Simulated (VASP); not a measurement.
TaO3, 4 atoms in the cell. The structure is cubic, space group Pm-3m (No. 221). Conventional cell: a = 3.995 Å, b = 3.995 Å, c = 3.995 Å, α = 90.00°, β = 90.00°, γ = 90.00°. Around Ta (site symmetry m-3m) lie 6 O at 2.00 Å. O (site symmetry 4/mmm) is surrounded by 2 Ta at 2.00 Å. The cell comes from a database or a generator and needn't be the stable form of this composition. The cell isn't the ideal one: W replaced by Ta, lengths x 1.013, strained and moved within the space group.

| Property | Result |
| --- | --- |
| Program | VASP 6.6.1 |
| Task | single point |
| Functional | PBEsol |
| Potentials or basis | VASP PAW PBE potentials, release 64 (Ta_pv, O) |
| Cutoff | 520 eV |
| k mesh | 10 × 10 × 10 |
| Occupations | gaussian, width 0.1 eV |
| Spin | no spin polarisation |
| Dipole correction | no |
| Further INCAR settings | ALGO = Fast; EDIFF = 1e-06; NBANDS = 22 |

Potentials or basis: VASP PAW PBE potentials, release 64 (Ta_pv, O).

Launch:

```bash
$ cat potpaw_PBE.64/Ta_pv/POTCAR potpaw_PBE.64/O/POTCAR > POTCAR
$ mpirun -np 1 vasp_std > vasp.out
```

Hardware: 1 thread of Intel(R) Xeon(R) 6975P-C (Granite Rapids), on a shared host.

Question: Estimate the wall time of this run.

Answer: It took 32 s on 1 thread of Intel(R) Xeon(R) 6975P-C (Granite Rapids), with other jobs on the host, peak memory 0.2 GiB. Counts: scf iterations 16, k points 56.
